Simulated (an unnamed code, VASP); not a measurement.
**Cross-check of HfO2 between VASP and the unnamed code**

One calculation is typed for both programs; each brings its own data sets. How far apart do they land? The cell is taken from a series of runs on this material, whose earlier steps may have relaxed, scaled, displaced or heated it; both programs get it as it stands.

Program: the unnamed code. Level of theory: plane waves, with VASP 6.6.1 beside it; PBEsol. Results are calculated unless marked as measured.

### 1. Set-up

The cell holds 96 atoms: 32 Hf and 64 O. Cell: a = 10.191 Å, b = 10.354 Å, c = 10.541 Å, α = 90.0°, β = 99.6°, γ = 90.0°. It derives from HfO2 (HfO2 (P2_1/c)). Nearest the centre at fractional (0.656, 0.605, 0.465): O91 at 1.26 Å, O88 at 1.27 Å, Hf25 at 1.72 Å, Hf32 at 1.74 Å, O65 at 2.53 Å, O82 at 2.66 Å, Hf18 at 2.67 Å, O93 at 2.75 Å. The cell carries charge +1.

### 2. The unnamed code: single point, PBEsol

The unnamed code runs on its default PAW (the set named soft_2) files.

With cell and atoms fixed, the geometry can't cause a difference; cores, projectors, grids and the points listed under the comparison can.

Input file input.yaml:

```yaml
crystal:
  checkpoint: "../qp1_M1_trap.semirelax.run"
  host: checkpoint
total_charge: 1
basis:
  ecutwfc: 420
  xc_grid: 2
hamiltonian:
  xc: pbesol
kpoints:
  mp_grid: { grid: [1, 1, 1] }
magnetization:
  spin_polarized: true
  initial_magnetization: 1
  spin_locking: { lock_magnetization: hard }
scf:
  occupations: { method: fermi_dirac, width: 0.01 }
  max_iter: 100
output:
  forces: true
  charged_corrections:
    epsilon: [[5.04, 0.0, 0.14], [0.0, 5.06, 0.0], [0.14, 0.0, 4.75]]
    static_epsilon: [[20.63, 0.0, 1.36], [0.0, 18.82, 0.0], [1.36, 0.0, 15.26]]
    defect_position: [0.656025, 0.605213, 0.465225]
  eigenvalues: true
  eigenstates: { localisation: true }
  efg: {}
checkpoint:
  read: "../qp1_M1_trap.semirelax.run"
  write: "../qp1_M1_trap.semi.run"
  compress: false
  write_wavefunctions: false
  write_every: 100000
```

Command:

```bash
dft run input.yaml --threads 32 --pin off --max-ram 84787MiB --backend cuda --events-out ev --progress --plain --runs-dir out --max-vram 78GiB
```

Numbers of over 12 decimals in the logs are rounded to 6 here.

What it wrote:

```text
crystal.checkpoint: the structure is that of <dir>, a `relax` run, at its step 4: its result, under pbesol at a charge of 1 e; 96 atoms read, 2 with a starting moment; crystal.structure_sha256 for this input is
Hf: output.efg is read without spin–orbit coupling, which moves field gradients at and beside such atoms by some per cent and up to a factor of two; PAW files take it under magnetization.noncollinear and magnetization.spin_orbit
Engine: dft, aarch64-unknown-linux-gnu
Pseudopotentials: kind: paw
Pseudopotential: Hf, paw, valence charge 26, recommended cutoff 420 eV (normal), Hf.paw
Pseudopotential: O, paw, valence charge 6, recommended cutoff 420 eV (normal), O.paw
Functional definition: PBEsol
  exchange = pbesol_x
  correlation = pbesol_c
device memory: the entry about to start is reckoned to put 7.7 GiB on a device that reports 172.3 GiB free (of which the cap on the GPU budget leaves the run 78.0 GiB)
GPU FFT provider: cuFFT
GPU libraries: cuBLAS 13.8.1, cuFFT 12.4.0, cuSOLVER 12.3.2
GPU matrix products: emulated (plane waves: as basis.precision tells), large ones in fixed point in workspaces of 1.00 GiB
Crystal: 96 atoms, lattice volume = 1096.717 Å³
Basis set: ecut = 420 eV, 21483 PW (Γ), exchange–correlation on 144×144×144 points (8 copies of the dense FFT grid, shifted against one another)
Bands: 730, of which v1, the nominal top of the filled ones, is band 608 counted from 1 (607 counted from 0)
Symmetry: 1 space group operations
Space group: P1 (ITA 1), of the structure as read, at distance tolerance 1.0e-4 Å
Magnetic group: BNS 1.1 (UNI 1), of the structure as read, at distance tolerance 1.0e-4 Å
k-points: 1
Non-local potential: Hf, projectors of the file, l = 0: 3, l = 1: 2, l = 2: 2, l = 3: 3
Non-local potential: O, projectors of the file, l = 0: 2, l = 1: 2, l = 2: 1
PAW form: soft (Blöchl's): semilocal exchange-correlation on the pseudo side does not see the compensation charge
PAW frozen core: Hf, regenerated for the run's functional, and the local potential with it (the file was generated under x = pbe(κ = 0.804, μ = 0.219515), c = pbe(β = 0.066725))
PAW frozen core: O, regenerated for the run's functional, and the local potential with it (the file was generated under x = pbe(κ = 0.804, μ = 0.219515), c = pbe(β = 0.066725))
PAW one-centre angular grid: Hf, 590 points (default); XC on 64 Gauss nodes
PAW one-centre angular grid: O, 110 points (default); XC on 64 Gauss nodes
Initial density: read from a saved state, or passed on in memory by an earlier SCF of this step, an earlier step, the calling program or the single point that the run made first
Starting moments: Σ|m| = 1 μB on 2 of 96 sites; this step starts from the density that it was given
Initial wavefunctions: those read from a saved state, or passed on in memory by an earlier step or the calling program
GPU buffer pool allocated for 373248 grid points (all kernels)
GPU transforms: local potential and band sums: pruned to the plane-wave sphere, on 72×72×72
Functional: x = pbesol(κ = 0.804, μ = 0.123457), c = pbesol(β = 0.046)
SCF iter   1: F=—  HF=-535223.097122 eV  |Δ(HF+E_count)|=         —  Δρ=4.69e-7 (↑2.61e-7 ↓4.69e-7)  dr2=3.04e-9  dr2_m=6.69e-10  M=1.000 μB ∫|m|=1.242 μB  Hψ=3614
preconditioner: auto → Resta (q_TF=auto, 2.775 Å⁻¹)  ε∞=5.5  [insulator: Δε(μ)=0.097 eV  Ē_g=18.005 eV  σ=0.010 eV  W_gap=0.98  n_scr=410 (ndim 8)  ℏωp=38.0 eV  f_vac=0.074  D(μ)=1.55/eV (n_scr^D=0)  ε∞_Penn≈5.5]
spin=Collinear: Resta preconditioning applied to the charge; magnetization (m = ρ↑ − ρ↓) channel mixes plain (no charge-response kernel on spin).
SCF iter   2: F=-535223.097122 eV  HF=-535223.097122 eV  |Δ(HF+E_count)|=  2.33e-10  Δρ=2.70e-7 (↑2.07e-7 ↓2.70e-7)  dr2=1.81e-9  dr2_m=1.92e-10  M=1.000 μB ∫|m|=1.242 μB  Hψ=1468
SCF 1 converged in 2 iterations: F = -535223.097122 eV  dr2 = 1.81e-9
  greatest PAW one-centre occupation: 0.999 electrons in one spin orbital (limit 2), on the Hf atom at site 25 (counted from 0), in its partial waves of l = 3
SCF converged after 2 iterations
Magnetization: 1.0000 μB (608.0000 up, 607.0000 down)
Absolute magnetization: 1.2489 μB (∫|ρ↑−ρ↓|, with the PAW one-centre terms)
Spin contamination: 0.0009 ħ² per cell (⟨S²⟩ above its minimum at these occupations)
Per-site moments (μB) at R_I (Å): [(-0.00102823, 0.841845), (-0.00109219, 0.842056), (-0.00109208, 0.842039), (-0.00102794, 0.841811), (0.000535232, 0.880399), (0.000552121, 0.880327), (0.000550244, 0.880289), (0.000536393, 0.880370), (0.029688, 0
Free energy (F): -535223.097122 eV
Harris-Foulkes:  -535223.097122 eV  (|F-HF|=9.31e-10)
Internal energy: -535223.096210 eV  (E = F + TS)
E sigma→0 (E₀):  -535223.096666 eV
Entropy (-TS):   -0.000912 eV (-0.010 meV/atom)
Fermi energy:    14.140875 (↑ 16.119243, ↓ 14.137829) eV
--- Per-component energies (eV) ---
  E_band       = 160.667707
  E_kinetic    = 24678.307226
  E_local      = -196112.608283  (includes V_loc(G=0)·N_el)
  E_nonlocal   = -36496.180063
  E_hartree    = 89690.995309
  E_xc         = -14181.187908
  E_vxc        = -14486.972861  (∫ρ·V_xc dr)
  E_paw        = -227576.203066  (= ΣΔE_a)
  E_vpaw       = 43195.977123  (= ΣTr[D̂ρ^β])
  E_aug_tail   = 0.158044  (compensation charges beyond the density's cutoff)
  E_ewald      = -175268.670825
  E_core_change = 42.293357  (= ΣΔE_core)
  E_smearing   = -0.000912  (= −TS)
  E_closure    = 0.000000  (closes the sum)
  E_deformation_potential = 23.568884  (in the stress; not in F)
  Σ components = -535223.097122   (vs F -535223.097122, Δ=0.00e0)
--- Forces (eV/Å), atoms counted from 1 ---
  atom   1  Hf     0.00634693     0.00569620     0.00084209
  atom   2  Hf    -0.00427966     0.00446642    -0.00383339
  atom   3  Hf    -0.00450112    -0.00422003    -0.00380234
  atom   4  Hf     0.00781996    -0.00414778     0.00182504
  atom   5  O     -0.00569592    -0.00088950     0.00298176
  atom   6  O      0.00398862    -0.00014575    -0.00174437
  [... 90 more lines of this table ...]
  max |Σ_I F_I| component: 4.71e-7 eV/Å
--- PAW observables at the nuclei: V_zz in 10²¹ V/m², potentials from the cell's mean, atoms counted from 1 ---
  atom   1  Hf V_zz =   +12.302400   η = 0.1053   by run symmetry: allowed
            electrostatic potential = -14179.737426 V   contact ρ = 7519041.047488 e/Å³   contact ρ_s (e/Å³): all electrons -0.079072, valence -0.077776
  atom   2  Hf V_zz =   +12.245968   η = 0.1038   by run symmetry: allowed
            electrostatic potential = -14179.737150 V   contact ρ = 7519041.027962 e/Å³   contact ρ_s (e/Å³): all electrons -0.083138, valence -0.081778
  atom   3  Hf V_zz =   +12.231966   η = 0.1030   by run symmetry: allowed
            electrostatic potential = -14179.737212 V   contact ρ = 7519041.032892 e/Å³   contact ρ_s (e/Å³): all electrons -0.083113, valence -0.081754
  [... 186 more lines of this table ...]
--- Charged-cell corrections in eV (Makov–Payne, q = +1.000 e, ε = [[5.040, 0.000, 0.140], [0.000, 5.060, 0.000], [0.140, 0.000, 4.750]] of the electrons, [[20.630, 0.000, 1.360], [0.000, 18.820, 0.000], [1.360, 0.000, 15.260]] with the ions) ---
  F (periodic)     = -535223.097122  (uncorrected; the corrections below are reported, never added to it)
  E_corr1          = +0.400804  (monopole, q²α_M/2ε̄L, of the cell on which ε is isotropic)
  F Makov-Payne    = n/a  (the rows are of the electrons' constant alone; dft place-levels tells what screens the charge)
  no potential alignment in this run, which stands beside a crystal: run the host's input off dft write-host-input, and read the two finished runs by dft place-levels (neither reads a slab, a wire or a sheet, whose cell leaves a vacuum)
--- Band table (eV) ---
  k-point 0 ↑: bands = ["-46.0549", "-46.0462", "-46.0455", "-46.0454", "-46.0436", "-46.0435", "-46.0417", "-46.0416", "-46.0414", "-46.0414", "-46.0410", "-46.0410", "-46.0398", "-46.0397", "-46.038
  k-point 0 ↓: bands = ["-46.0561", "-46.0473", "-46.0466", "-46.0466", "-46.0448", "-46.0447", "-46.0428", "-46.0427", "-46.0426", "-46.0426", "-46.0422", "-46.0422", "-46.0409", "-46.0409", "-46.039
```

It took 6.3 s on 1 × NVIDIA GB200 (shared by up to 2 runs) with 32 threads of Arm Neoverse V2, shared host; peak memory 2.2 GiB.

### 3. VASP: single point, PBEsol

The same cell, functional, mesh and smearing now go to VASP, with its own data sets.

Lines of VASP's logs that name or quote its potential files are left out.

Input file INCAR:

```
SYSTEM = HfO2
PREC = Accurate
ENCUT = 520
EDIFF = 1E-06
NELM = 200
ISMEAR = -1
SIGMA = 0.01
LREAL = Auto
ALGO = Normal
GGA = PS
NELECT = 703
NBANDS = 424
ISPIN = 2
MAGMOM = -0 -0 -0 -0 -0 -0 -0 -0 -0 -0 -0 -0 -0 -0 -0 -0 -0 -0 -0 -0 -0 -0 -0 -0 -0 -0 -0 -0 -0 -0 -0 -0 0 0 0 0 0.03 0.03 0.03 0.03 0 0 0 0 0.03 0.03 0.03 0.03 0 0 0 0 0.03 0.03 0.03 0.03 0 0 0 0 0.03 0.03 0.03 0.03 0 0 0 0 0.03 0.03 0.03 0.03 0 0 0 0 0.03 0.03 0.03 0.03 0 0 0 0 0.03 0.03 0.03 0.03 0 0 0 0 0.03 0.03 0.03 0.03
LASPH = .TRUE.
LMAXMIX = 4
LORBIT = 11
LWAVE = .FALSE.
LCHARG = .FALSE.
ISIF = 2
NUPDOWN = 1
GGA_COMPAT = .FALSE.
NCORE = 2
```

Input file POSCAR:

```
HfO2
1.0
   10.1913300310      0.0000000000     -0.0038078384
    0.0000000000     10.3540465521      0.0000000000
   -1.7567396974      0.0000000000     10.3939573554
Hf O
32 64
Direct
    0.1389800000      0.2283900000      0.3543000000
    0.3610100000      0.4784200000      0.3959800000
[... 7 atom lines left out ...]
    0.3610000000      0.9784100000      0.3959900000
    0.3610100000      0.7709300000      0.1460000000
[... 3 atom lines left out ...]
    0.3610200000      0.7709200000      0.6459900000
    0.1389800000      0.5209400000      0.6043100000
    0.6390300000      0.2284100000      0.3542300000
    0.8610700000      0.4783900000      0.3959100000
[... 3 atom lines left out ...]
    0.8610900000      0.4783700000      0.8959000000
    0.8610800000      0.2709300000      0.6459000000
    0.6390500000      0.0209300000      0.6042400000
    0.6390400000      0.7284200000      0.3542300000
    0.8610800000      0.9784000000      0.3959000000
    0.8610700000      0.7709400000      0.1459100000
    0.6390400000      0.5209200000      0.1042200000
    0.6390500000      0.7284000000      0.8542200000
[... 1 atom line left out ...]
    0.8610800000      0.7709300000      0.6459100000
    0.6390500000      0.5209200000      0.6042200000
    0.2237000000      0.3707300000      0.4901500000
[... 4 atom lines left out ...]
    0.4652500000      0.4169300000      0.0788200000
    0.4652400000      0.3323800000      0.3288200000
[... 6 atom lines left out ...]
    0.4652600000      0.4169500000      0.5788200000
[... 3 atom lines left out ...]
    0.2763500000      0.6207800000      0.2601500000
[... 4 atom lines left out ...]
    0.4652400000      0.8323800000      0.3288300000
    0.0349200000      0.5822000000      0.4213000000
[... 2 atom lines left out ...]
    0.2763700000      0.6285600000      0.5101600000
[... 1 atom line left out ...]
    0.0349300000      0.6671400000      0.6713000000
    0.4652500000      0.9169400000      0.5788200000
[... 2 atom lines left out ...]
    0.7236800000      0.3707700000      0.4900500000
[... 2 atom lines left out ...]
    0.7236900000      0.3785700000      0.2400500000
[... 2 atom lines left out ...]
    0.9651300000      0.3321900000      0.3289300000
    0.5347800000      0.0824300000      0.4214100000
[... 2 atom lines left out ...]
    0.7763600000      0.1286200000      0.5100500000
    0.7236900000      0.3785600000      0.7400500000
[... 1 atom line left out ...]
    0.9651100000      0.4171500000      0.5789200000
[... 2 atom lines left out ...]
    0.7236900000      0.8707800000      0.4900600000
    0.7763500000      0.6207200000      0.2600400000
[... 1 atom line left out ...]
    0.7236600000      0.8785800000      0.2400600000
    0.5347900000      0.6669200000      0.1713900000
[... 1 atom line left out ...]
    0.9650900000      0.8321500000      0.3289300000
    0.5348000000      0.5823900000      0.4213700000
[... 1 atom line left out ...]
    0.7763600000      0.6207100000      0.7600500000
    0.7763500000      0.6286300000      0.5100400000
    0.7237000000      0.8785700000      0.7400600000
    0.5348200000      0.6669600000      0.6713800000
    0.9651400000      0.9171300000      0.5789200000
[... 1 atom line left out ...]
    0.5348000000      0.5823900000      0.9213800000
```

Input file KPOINTS:

```
Automatic mesh
0
Gamma
1 1 1
0 0 0
```

PAW data sets: Hf_pv and O (PBE family, release 64).

Command:

```bash
mpirun -np 8 vasp_gam
```

What it wrote:

```text
[banner, memory and clock lines left out]
running    8 mpi-ranks, on    1 nodes
[...]
|                                                                             |
|               ----> ADVICE to this user running VASP <----                  |
|                                                                             |
|     You enforced a specific xc type in the INCAR file but a different       |
|     [... a line on the potential file left out ...]
|     I HOPE YOU KNOW WHAT YOU ARE DOING!                                     |
|                                                                             |

 LDA part: xc-table for (Slater+PW92), standard interpolation
 POSCAR, INCAR and KPOINTS ok, starting setup
[...]
entering main loop
       N       E                     dE             d eps       ncg     rms          rms(c)
DAV:   1     0.791128316243E+04    0.79113E+04   -0.44672E+05  1696   0.176E+03
DAV:   2    -0.299893877031E+03   -0.82112E+04   -0.78167E+04  2264   0.508E+02
DAV:   3    -0.115182626640E+04   -0.85193E+03   -0.84337E+03  1920   0.146E+02
DAV:   4    -0.117488736924E+04   -0.23061E+02   -0.22966E+02  1992   0.244E+01
DAV:   5    -0.117533897632E+04   -0.45161E+00   -0.45067E+00  1992   0.336E+00BRMIX: very serious problems
 the old and the new charge density differ
 old charge density:   704.00000 new  702.99998
    0.321E+02
DAV:   6    -0.102505609685E+04    0.15028E+03   -0.81107E+02  1984   0.410E+01    0.264E+02
DAV:   7    -0.102207634105E+04    0.29798E+01   -0.55813E+01  1968   0.135E+01    0.105E+02
DAV:   8    -0.102193362496E+04    0.14272E+00   -0.44040E+00  2192   0.319E+00    0.124E+01
DAV:   9    -0.102169325712E+04    0.24037E+00   -0.20657E+00  2160   0.268E+00    0.921E+00
[...]
DAV:  17    -0.102170315343E+04   -0.40620E-05   -0.23256E-05  1992   0.882E-03    0.202E-02
DAV:  18    -0.102170315502E+04   -0.15900E-05   -0.23573E-06  1336   0.277E-03    0.827E-03
DAV:  19    -0.102170315517E+04   -0.15105E-06   -0.70789E-07  1040   0.128E-03
   1 F= -.10217032E+04 E0= -.10217026E+04  d E =-.103757E-02  mag=     1.0000
```

Parts of OUTCAR (step 3):

```text
  FREE ENERGIE OF THE ION-ELECTRON SYSTEM (eV)
  ---------------------------------------------------
  free  energy   TOTEN  =     -1021.7031551707 eV

  energy  without entropy=    -1021.7021175962  energy(sigma->0) =    -1021.70263638

 magnetization (x)
# of ion       s       p       d       tot
------------------------------------------
    1       -0.000  -0.001  -0.003  -0.004
    2       -0.000  -0.001  -0.003  -0.004
    3       -0.000  -0.001  -0.003  -0.004
    4       -0.000  -0.001  -0.003  -0.004
    5       -0.000  -0.001  -0.003  -0.004
    6       -0.000  -0.001  -0.003  -0.004
    7       -0.000  -0.001  -0.003  -0.004
    8       -0.000  -0.001  -0.003  -0.004
    9       -0.000  -0.001  -0.003  -0.004
   10       -0.000  -0.001  -0.003  -0.004
   11       -0.000  -0.001  -0.003  -0.004
   12       -0.000  -0.001  -0.003  -0.004
   13       -0.000  -0.001  -0.003  -0.004
[...]
--------------------------------------------------
tot          0.006   0.896  -0.090   0.812
```

The run ends at a pressure of -4.02 GPa, with forces up to 0.070 eV/Å.

### 4. Differences

Known differences besides the potentials themselves: VASP starts from the moments at which the unnamed code ended; the cutoff is 420 eV in the unnamed code and 520 eV in VASP (PREC = Accurate, projectors in real space); the unnamed code makes its cores anew for this functional, VASP keeps those of its PBE data sets. Total energies have different zeros and are not compared.

Compared:

| quantity | unnamed code | VASP | difference |
| --- | --- | --- | --- |
| total moment, fixed by the input (μB) | 1.00 | 1.00 | 0.00 |

Forces on 7 of the 96 atoms, those with the largest forces and the largest differences (eV/Å; atoms numbered as in POSCAR):

| atom | unnamed code x, y, z | VASP x, y, z |
| --- | --- | --- |
| Hf6 | -0.003, 0.006, -0.004 | 0.035, -0.005, 0.057 |
| Hf9 | 0.007, 0.003, 0.000 | -0.031, -0.009, -0.059 |
| Hf16 | 0.005, -0.005, 0.000 | -0.034, 0.007, -0.060 |
| Hf22 | -0.007, 0.005, 0.000 | 0.031, -0.005, 0.060 |
| Hf23 | -0.006, -0.004, -0.002 | 0.032, 0.008, 0.058 |
| Hf24 | 0.003, -0.006, 0.002 | -0.035, 0.005, -0.057 |
| Hf26 | -0.007, 0.003, -0.001 | 0.031, -0.009, 0.060 |

The forces differ by 32 meV/Å r.m.s., where the r.m.s. force is 0.005 eV/Å in the unnamed code and 0.029 eV/Å in VASP: the atoms lie near their places of rest in the unnamed code, so a percentage would say little (all taken over all components). The cell carries a charge of +1 e against a uniform background, so its pressure also hangs on how the neutralising background is counted, and in a defect's cell a gap may be the spacing between its levels.

### 5. What came out

| Property | Result |
| --- | --- |
| r.m.s. force difference (single point, PBEsol) | 32 meV/Å |

What this shows: The r.m.s. force difference is 32 meV/Å (single point, PBEsol), beyond the 12 meV/Å picked in this series as the mark of a large difference. The data sets hold unlike numbers of valence electrons (1215 in the unnamed code and 703 in VASP), so part of the differences may come from the potentials. What causes the difference of the single point, PBEsol pair stays open here. Such differences can come from data sets, numerical settings and the points named under the comparisons, not from the functional's error against experiment.

[Lines on the potential files, build, host, timing and source positions are cut from VASP's logs without a mark.]

[Logs are printed without paths, hosts, clocks, repeated set-up lines and the standing remarks that a program may print on its own settings, such as how far it seeks lower states.]

[Hosts, paths, dates, database ids (printed as entryN), source tags and the programs' standing remarks are cut or masked in the printed files.]

[VASP runs that did not converge can be left out without a line of their own.]
